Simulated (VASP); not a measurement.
# A VASP study of FeSb (PBEsol + U): structure first, properties next, part 6 of 8

Aim: relax FeSb, then compute properties on the relaxed cell. The start is a cell from a database of measured crystal structures.

VASP 6.6.1; PBEsol, DFT+U (Fe d 5 eV), spin-polarised from a ferromagnetic start; plane waves and PAW (Fe, Sb).

Still holding for the runs below: The magnetic state follows from one typed start and may not be the lowest. A U on the itinerant d states of such a compound is hard to justify; it moves the bands at the Fermi level and favours large moments.

So far, moment of the cell, from the last line of the log (μB): step 2 (full relaxation (PBEsol + U)) 6.30; step 3 (k-mesh 7×7×5) 6.32. The relaxed cell has a = 4.236, c = 5.403 Å (conventional setting).

The database entry behind the starting cell differs from later determinations by our own check (0.1 to 0.3 % short, probably kX units), so it need not match the best structure at ambient conditions.

### 6. Total and projected DOS (PBEsol + U)

A density of states needs more k-points than a total energy; ISMEAR = -5 takes tetrahedra, and LORBIT projects the states on the PAW spheres. The mesh is finer than in the run before.

The input, INCAR:

```
SYSTEM = FeSb
PREC = Accurate
ENCUT = 400
EDIFF = 1E-06
NELM = 100
ISMEAR = -5
SIGMA = 0.05
LREAL = .FALSE.
ALGO = Normal
GGA = PS
NBANDS = 29
ISPIN = 2
MAGMOM = 3.347 3.347 -0.129 -0.129
LDAU = .TRUE.
LDAUTYPE = 2
LDAUL = 2 -1
LDAUU = 5 0
LDAUJ = 0 0
LDAUPRINT = 1
LASPH = .TRUE.
LMAXMIX = 4
LORBIT = 11
LWAVE = .FALSE.
LCHARG = .FALSE.
KPAR = 4
NEDOS = 2001
```

The input, POSCAR:

```
FeSb
1.0
    4.2356207301      0.0000000000      0.0000000000
   -2.1178103651      3.6681551531      0.0000000000
    0.0000000000      0.0000000000      5.4033270623
Fe Sb
2 2
Direct
    0.0000000000      0.0000000000      0.0000000000
    0.0000000000      0.0000000000      0.5000000000
    0.3333333333      0.6666666667      0.2500000000
    0.6666666667      0.3333333333      0.7500000000
```

The input, KPOINTS:

```
Automatic mesh
0
Gamma
11 11 7
0 0 0
```

PAW data sets: Fe and Sb (PBE family, release 64).

The run is started by

```
> mpirun -np 4 vasp_std
```

Log:

```text
[... set-up lines as in an earlier step ...]
 entering main loop
       N       E                     dE             d eps       ncg     rms          rms(c)
DAV:   1     0.139525325249E+03    0.13953E+03   -0.83073E+03  7464   0.680E+02
DAV:   2    -0.119713144401E+02   -0.15150E+03   -0.13923E+03  7694   0.180E+02
DAV:   3    -0.212077694854E+02   -0.92365E+01   -0.89614E+01  9143   0.568E+01
DAV:   4    -0.213824755163E+02   -0.17471E+00   -0.17442E+00  8679   0.758E+00
DAV:   5    -0.213873290129E+02   -0.48535E-02   -0.48553E-02  8891   0.134E+00    0.195E+01
DAV:   6    -0.215027761217E+02   -0.11545E+00   -0.25690E+01  8806   0.867E+01    0.289E+01
DAV:   7    -0.191555207471E+02    0.23473E+01   -0.93461E+00  8944   0.464E+01    0.720E+00
DAV:   8    -0.194573949463E+02   -0.30187E+00   -0.11309E+00 10571   0.613E+00    0.359E+00
DAV:   9    -0.197419715954E+02   -0.28458E+00   -0.78509E-01 10925   0.507E+00    0.213E+00
DAV:  10    -0.198828815517E+02   -0.14091E+00   -0.14860E-01  9643   0.290E+00    0.129E+00
DAV:  11    -0.199651900449E+02   -0.82308E-01   -0.13755E-01  9531   0.367E+00    0.661E-01
DAV:  12    -0.199741776132E+02   -0.89876E-02   -0.14580E-02  9614   0.136E+00    0.369E-01
DAV:  13    -0.199782769208E+02   -0.40993E-02   -0.33783E-03  9577   0.729E-01    0.123E-01
DAV:  14    -0.199788392076E+02   -0.56229E-03   -0.82061E-04 10391   0.230E-01    0.547E-02
DAV:  15    -0.199789492038E+02   -0.11000E-03   -0.14648E-04 10467   0.108E-01    0.366E-02
DAV:  16    -0.199789501075E+02   -0.90368E-06   -0.25704E-05 10277   0.470E-02    0.142E-02
DAV:  17    -0.199789525661E+02   -0.24586E-05   -0.63814E-06  9618   0.228E-02    0.529E-03
DAV:  18    -0.199789522985E+02    0.26765E-06   -0.73619E-07  4942   0.729E-03
   1 F= -.19978952E+02 E0= -.19978952E+02  d E =0.000000E+00  mag=     6.2719
 -----------------------------------------------------------------------------
|                                                                             |
|           W    W    AA    RRRRR   N    N  II  N    N   GGGG   !!!           |
|           W    W   A  A   R    R  NN   N  II  NN   N  G    G  !!!           |
|           W    W  A    A  R    R  N N  N  II  N N  N  G       !!!           |
|           W WW W  AAAAAA  RRRRR   N  N N  II  N  N N  G  GGG   !            |
|           WW  WW  A    A  R   R   N   NN  II  N   NN  G    G                |
|           W    W  A    A  R    R  N    N  II  N    N   GGGG   !!!           |
|                                                                             |
|     Tetrahedron method does not include variations of the Fermi             |
|     occupations, so forces and stress will be inaccurate. We suggest        |
|     using a different smearing scheme ISMEAR = 1 or 2 for metals in         |
|     relaxations.                                                            |
|                                                                             |
 -----------------------------------------------------------------------------
```

Run time: 4 min. Hardware: 4 MPI ranks of AMD EPYC 7R43, shared host; peak memory 1.1 GiB; 16 min of CPU time.

From OUTCAR (step 6):

```text
   k-points           NKPTS =     64   k-points in BZ     NKDIM =     64   number of bands    NBANDS=     29

   NELECT =      26.0000    total number of electrons

atom =   1  type =  1  l = 2

 onsite density matrix

spin component  1

  0.9483  0.0000  0.0000  0.0026  0.0000
  0.0000  0.9466  0.0000 -0.0000  0.0026
  0.0000  0.0000  0.9329  0.0000  0.0000
  0.0026 -0.0000  0.0000  0.9466 -0.0000
  0.0000  0.0026  0.0000 -0.0000  0.9483

spin component  2

  0.1544 -0.0000  0.0000 -0.1039 -0.0000
 -0.0000  0.1154 -0.0000 -0.0000 -0.1039
  0.0000 -0.0000  0.8997 -0.0000  0.0000
 -0.1039 -0.0000 -0.0000  0.1154  0.0000
 -0.0000 -0.1039  0.0000  0.0000  0.1544

 occupancies and eigenvectors

  o =  0.0292  v =  0.0000  0.0000  0.0000  0.0000  0.0000 -0.5710 -0.3446  0.0000 -0.6881 -0.2859      0.0000  0.0000  0.0000  0.0000  0.0000  0.0000  0.0000  0.0000  0.0000  0.0000
  o =  0.0292  v =  0.0000  0.0000  0.0000  0.0000  0.0000 -0.2859  0.6881 -0.0000 -0.3446  0.5710      0.0000  0.0000  0.0000  0.0000  0.0000  0.0000  0.0000  0.0000  0.0000  0.0000
  o =  0.2406  v =  0.0000  0.0000  0.0000  0.0000  0.0000 -0.6881  0.2859  0.0000  0.5710 -0.3445      0.0000  0.0000  0.0000  0.0000  0.0000  0.0000  0.0000  0.0000  0.0000  0.0000
  o =  0.2406  v =  0.0000  0.0000  0.0000  0.0000  0.0000 -0.3445 -0.5710 -0.0000  0.2859  0.6881      0.0000  0.0000  0.0000  0.0000  0.0000  0.0000  0.0000  0.0000  0.0000  0.0000
  o =  0.8997  v =  0.0000  0.0000  0.0000  0.0000  0.0000  0.0000 -0.0000  1.0000 -0.0000  0.0000      0.0000  0.0000  0.0000  0.0000  0.0000  0.0000  0.0000  0.0000  0.0000  0.0000
  o =  0.9329  v = -0.0000  0.0000  1.0000  0.0000 -0.0000  0.0000  0.0000  0.0000  0.0000  0.0000      0.0000  0.0000  0.0000  0.0000  0.0000  0.0000  0.0000  0.0000  0.0000  0.0000
  o =  0.9447  v = -0.5286  0.3611 -0.0000  0.7212 -0.2647  0.0000  0.0000  0.0000  0.0000  0.0000      0.0000  0.0000  0.0000  0.0000  0.0000  0.0000  0.0000  0.0000  0.0000  0.0000
  o =  0.9447  v = -0.2647 -0.7212  0.0000  0.3611  0.5286  0.0000  0.0000  0.0000  0.0000  0.0000      0.0000  0.0000  0.0000  0.0000  0.0000  0.0000  0.0000  0.0000  0.0000  0.0000
  o =  0.9502  v =  0.7212  0.2647  0.0000  0.5286  0.3611  0.0000  0.0000  0.0000  0.0000  0.0000      0.0000  0.0000  0.0000  0.0000  0.0000  0.0000  0.0000  0.0000  0.0000  0.0000
  o =  0.9502  v =  0.3611 -0.5286 -0.0000  0.2647 -0.7212  0.0000  0.0000  0.0000  0.0000  0.0000      0.0000  0.0000  0.0000  0.0000  0.0000  0.0000  0.0000  0.0000  0.0000  0.0000

atom =   2  type =  1  l = 2

 onsite density matrix

spin component  1

  0.9483 -0.0000  0.0000 -0.0026  0.0000
 -0.0000  0.9466 -0.0000 -0.0000 -0.0026
  0.0000 -0.0000  0.9329 -0.0000  0.0000
 -0.0026 -0.0000 -0.0000  0.9466  0.0000
  0.0000 -0.0026  0.0000  0.0000  0.9483

spin component  2

  0.1544  0.0000  0.0000  0.1039 -0.0000
  0.0000  0.1154  0.0000 -0.0000  0.1039
  0.0000  0.0000  0.8997  0.0000  0.0000
  0.1039 -0.0000  0.0000  0.1154 -0.0000
 -0.0000  0.1039  0.0000 -0.0000  0.1544

 occupancies and eigenvectors

  o =  0.0292  v =  0.0000  0.0000  0.0000  0.0000  0.0000 -0.5711  0.3442  0.0000  0.6883 -0.2856      0.0000  0.0000  0.0000  0.0000  0.0000  0.0000  0.0000  0.0000  0.0000  0.0000
  o =  0.0292  v =  0.0000  0.0000  0.0000  0.0000  0.0000 -0.2856 -0.6883 -0.0000  0.3442  0.5711      0.0000  0.0000  0.0000  0.0000  0.0000  0.0000  0.0000  0.0000  0.0000  0.0000
  o =  0.2406  v =  0.0000  0.0000  0.0000  0.0000  0.0000 -0.6881 -0.2859  0.0000 -0.5710 -0.3446      0.0000  0.0000  0.0000  0.0000  0.0000  0.0000  0.0000  0.0000  0.0000  0.0000
  o =  0.2406  v =  0.0000  0.0000  0.0000  0.0000  0.0000 -0.3446  0.5710 -0.0000 -0.2859  0.6881      0.0000  0.0000  0.0000  0.0000  0.0000  0.0000  0.0000  0.0000  0.0000  0.0000
  o =  0.8997  v =  0.0000  0.0000  0.0000  0.0000  0.0000  0.0000  0.0000  1.0000  0.0000  0.0000      0.0000  0.0000  0.0000  0.0000  0.0000  0.0000  0.0000  0.0000  0.0000  0.0000
  o =  0.9329  v = -0.0000 -0.0000  1.0000 -0.0000 -0.0000  0.0000  0.0000  0.0000  0.0000  0.0000      0.0000  0.0000  0.0000  0.0000  0.0000  0.0000  0.0000  0.0000  0.0000  0.0000
  o =  0.9447  v = -0.5286 -0.3611 -0.0000 -0.7212 -0.2647  0.0000  0.0000  0.0000  0.0000  0.0000      0.0000  0.0000  0.0000  0.0000  0.0000  0.0000  0.0000  0.0000  0.0000  0.0000
  o =  0.9447  v = -0.2647  0.7212  0.0000 -0.3611  0.5286  0.0000  0.0000  0.0000  0.0000  0.0000      0.0000  0.0000  0.0000  0.0000  0.0000  0.0000  0.0000  0.0000  0.0000  0.0000
  o =  0.9502  v =  0.7212 -0.2647  0.0000 -0.5286  0.3611  0.0000  0.0000  0.0000  0.0000  0.0000      0.0000  0.0000  0.0000  0.0000  0.0000  0.0000  0.0000  0.0000  0.0000  0.0000
  o =  0.9502  v =  0.3611  0.5286 -0.0000 -0.2647 -0.7212  0.0000  0.0000  0.0000  0.0000  0.0000      0.0000  0.0000  0.0000  0.0000  0.0000  0.0000  0.0000  0.0000  0.0000  0.0000

 E-fermi :   6.9100

 spin component 1
 k-point     1 :       0.0000    0.0000    0.0000
  band No.  band energies     occupation
    ...
     11       1.7948      1.00000
     12       1.7948      1.00000
     13       4.5267      1.00000
     14       6.8702      0.99141
     15       6.8702      0.98609
     16       7.5305      0.00000
     17       7.5305      0.00000
     18       9.2124      0.00000
     19       9.9390      0.00000
     20      10.0292      0.00000
    ...

 k-point     2 :       0.0909    0.0000    0.0000
  band No.  band energies     occupation
    ...
     11       1.7903      1.00000
     12       1.7948      1.00000
     13       4.5140      1.00000
     14       5.8577      1.00161
     15       6.3025      1.00289
     16       7.3410     -0.00350
     17       8.0552      0.00000
     18       9.7432      0.00000
     19       9.9000      0.00000
     20      10.6944      0.00000
    ...

  Total       -0.0446093     -0.0446093     -0.0771623      0.0000000      0.0000000      0.0000000
  in kB       -0.8513531     -0.8513531     -1.4726160      0.0000000      0.0000000      0.0000000
  external PRESSURE =      -1.0584407 kB  Pullay stress =       0.0000000 kB

 POSITION                                       TOTAL-FORCE (eV/Angst)
 -----------------------------------------------------------------------------------
      0.00000      0.00000      0.00000        -0.000000      0.000000     -0.000000
      0.00000      0.00000      2.70166        -0.000000      0.000000     -0.000000
     -0.00000      2.44544      1.35083        -0.000000      0.000000     -0.000000
      2.11781      1.22272      4.05250         0.000000     -0.000000      0.000000
 -----------------------------------------------------------------------------------
    total drift:                               -0.000000      0.000000      0.000000

  FREE ENERGIE OF THE ION-ELECTRON SYSTEM (eV)
  ---------------------------------------------------
  free  energy   TOTEN  =       -19.9789522985 eV

  energy  without entropy=      -19.9789522985  energy(sigma->0) =      -19.97895230

 magnetization (x)
# of ion       s       p       d       tot
------------------------------------------
    1        0.033   0.024   3.279   3.337
    2        0.033   0.024   3.279   3.337
    3        0.021  -0.155   0.000  -0.134
    4        0.021  -0.155   0.000  -0.134
--------------------------------------------------
tot          0.108  -0.263   6.560   6.406

[... 7 parts as in an earlier step ...]

[... 14 further parts left out ...]
```

With tetrahedra the forces and stress of a metal are not exact derivatives of the energy.

This step gave:

* irreducible k-points: 64
* free energy (TOTEN): -19.98 eV
* Fermi energy: 6.91 eV
* pressure: -0.1058 GPa
* moment of the cell, from the last line of the log: 6.272 μB
* DOS at the Fermi level: 1.174 states/eV/cell

The density of states has structure finer than the step of the table below, so its rows give means over 1 eV, whole bins alone (the curve runs from -12.0 to 4.58 eV). Peaks (eV: height): total down 0.9: 7.01, 1.0: 10.8, 2.2: 7.54, 2.9: 8.92; total up -6.5: 10.3, -6.2: 9.97, -6.1: 12.4, -6.0: 12.2; Fe d up -6.2: 8.77, -6.1: 11.1, -6.0: 11.0, -5.2: 9.30; Fe d down 0.9: 5.59, 1.0: 8.75, 2.2: 5.55, 2.9: 7.63; Sb p down -2.6: 0.593, -1.7: 0.383, -0.8: 0.421, 2.2: 0.421.

States under -12.0 eV and over 4.6 eV are left out. The density of states by energy, zero at the Fermi level; means over each step; values in states/eV/cell:

```csv
energy (eV),total down,total up,Fe d up,Fe d down,Sb p down,Sb s up,Sb s down
-11,0.336,0.334,0.00243,6.3e-4,0.00281,0.143,0.150
-10,0.733,0.879,0.0457,0.00612,0.00663,0.418,0.368
-9,0.863,0.744,0.100,0.0218,0.00560,0.363,0.482
-8,0.0228,0.00847,5.3e-4,3.3e-4,6.4e-5,0.00460,0.0136
-7,0,0.686,0.480,0,0,0.00236,0
-6,0.0739,6.26,5.31,0.00426,0.0135,0.0216,0.00159
-5,0.968,3.25,2.64,0.0754,0.199,0.0496,0.0282
-4,1.000,1.04,0.527,0.255,0.175,0.0339,0.0285
-3,2.29,0.946,0.192,1.00,0.354,0.0343,0.0196
-2,1.55,1.00,0.191,0.544,0.324,0.0402,0.0112
-1,1.62,0.813,0.106,0.786,0.284,0.0364,0.00855
0,0.516,0.877,0.110,0.245,0.0759,0.0329,0.00693
1,3.09,0.777,0.0978,2.30,0.0499,0.0257,0.0169
2,2.41,0.589,0.0697,1.70,0.117,0.0107,0.0826
3,2.57,0.619,0.0544,1.80,0.213,0.0177,0.0337
4,0.761,1.18,0.0795,0.223,0.0947,0.0404,0.0254
```

The finer mesh and the other smearing move the Fermi level by +0.11 eV from the 7×7×5 run, one measure of the sampling error in the zero of the bands above.

(Continued in part 7 of 8.)

[Lines on the potential files, build, host, timing and source positions are cut from VASP's logs without a mark.]

[Logs are printed without paths, hosts, clocks, repeated set-up lines and the standing remarks that a program may print on its own settings, such as how far it seeks lower states.]

[Hosts, paths, dates, database ids (printed as entryN), source tags and the programs' standing remarks are cut or masked in the printed files.]

[A measured line is paired with the nearest computed mode of its activity, which favours agreement.]

[In band tables of VASP the shares of atoms and orbitals are scaled to a sum of 1 inside the atoms' spheres.]
